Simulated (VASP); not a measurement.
Wanted: the native input for a VASP 6.6.1 run.

```
Task                   : single point
Functional             : PBEsol
Dispersion             : D3(BJ)
Potentials or basis    : VASP PAW PBE potentials, release 64 (Sr_sv, Ag, Sb)
Cutoff                 : 500 eV
k mesh                 : 7 × 7 × 7
Occupations            : fermi-dirac, width 0.1 eV
Spin                   : no spin polarisation
Dipole correction      : no
Further INCAR settings : ALGO = Normal; EDIFF = 1e-06; NBANDS = 41
```

The structure of SrAg4Sb2 lies in POSCAR:

```
SrAg4Sb2
1.0
    2.4013904189      1.3864438019      8.4527889061
   -2.4013904189      1.3864438019      8.4527889061
    0.0000000000     -2.7728865907      8.4527889061
Sr Ag Sb
1 4 2
Direct
    0.0000000000      0.0000000000      0.0000000000
    0.1419300000      0.1419300000      0.1419300000
    0.8580700000      0.8580700000      0.8580700000
    0.4350200000      0.4350200000      0.4350200000
    0.5649800000      0.5649800000      0.5649800000
    0.2545710000      0.2545710000      0.2545710000
    0.7454290000      0.7454290000      0.7454290000
```

One way to write it, as run:

INCAR

```
PREC = Accurate
ENCUT = 500
EDIFF = 1E-6
ISMEAR = -1
SIGMA = 0.1
LREAL = F
LASPH = T
NELM = 120
ALGO = Normal
ISIF = 2
LWAVE = F
LCHARG = T
GGA = PS
IVDW = 12
LELF = T
LVHAR = T
NBANDS = 41
GGA_COMPAT = F
```

KPOINTS

```
regular mesh
0
Gamma
  7 7 7
```

Potentials or basis: VASP PAW PBE potentials, release 64 (Sr_sv, Ag, Sb).

Launch:

```bash
$ cat potpaw_PBE.64/Sr_sv/POTCAR potpaw_PBE.64/Ag/POTCAR potpaw_PBE.64/Sb/POTCAR > POTCAR
$ mpirun -np 1 vasp_std > vasp.out
```

It gave:

```json
{
 "Pressure": "-7.3 GPa",
 "Largest force": "0.241 eV/Å",
 "Band gap on the k mesh": "zero (bands 32 and 33 overlap by 0.68 eV)",
 "Dispersion energy per atom": "-0.455 eV"
}
```

Caveat: three body term missing; the cell stands under tension; the PAW data sets were made with another functional, which shifts forces and pressure a little; spin-orbit coupling is left out, which moves the levels of the heavy elements.

Run time: 19 min on 1 thread of Intel(R) Xeon(R) Platinum 8259CL CPU @ 2.50GHz (Skylake/Cascade Lake), with other jobs on the host, peak memory 0.82 GiB.
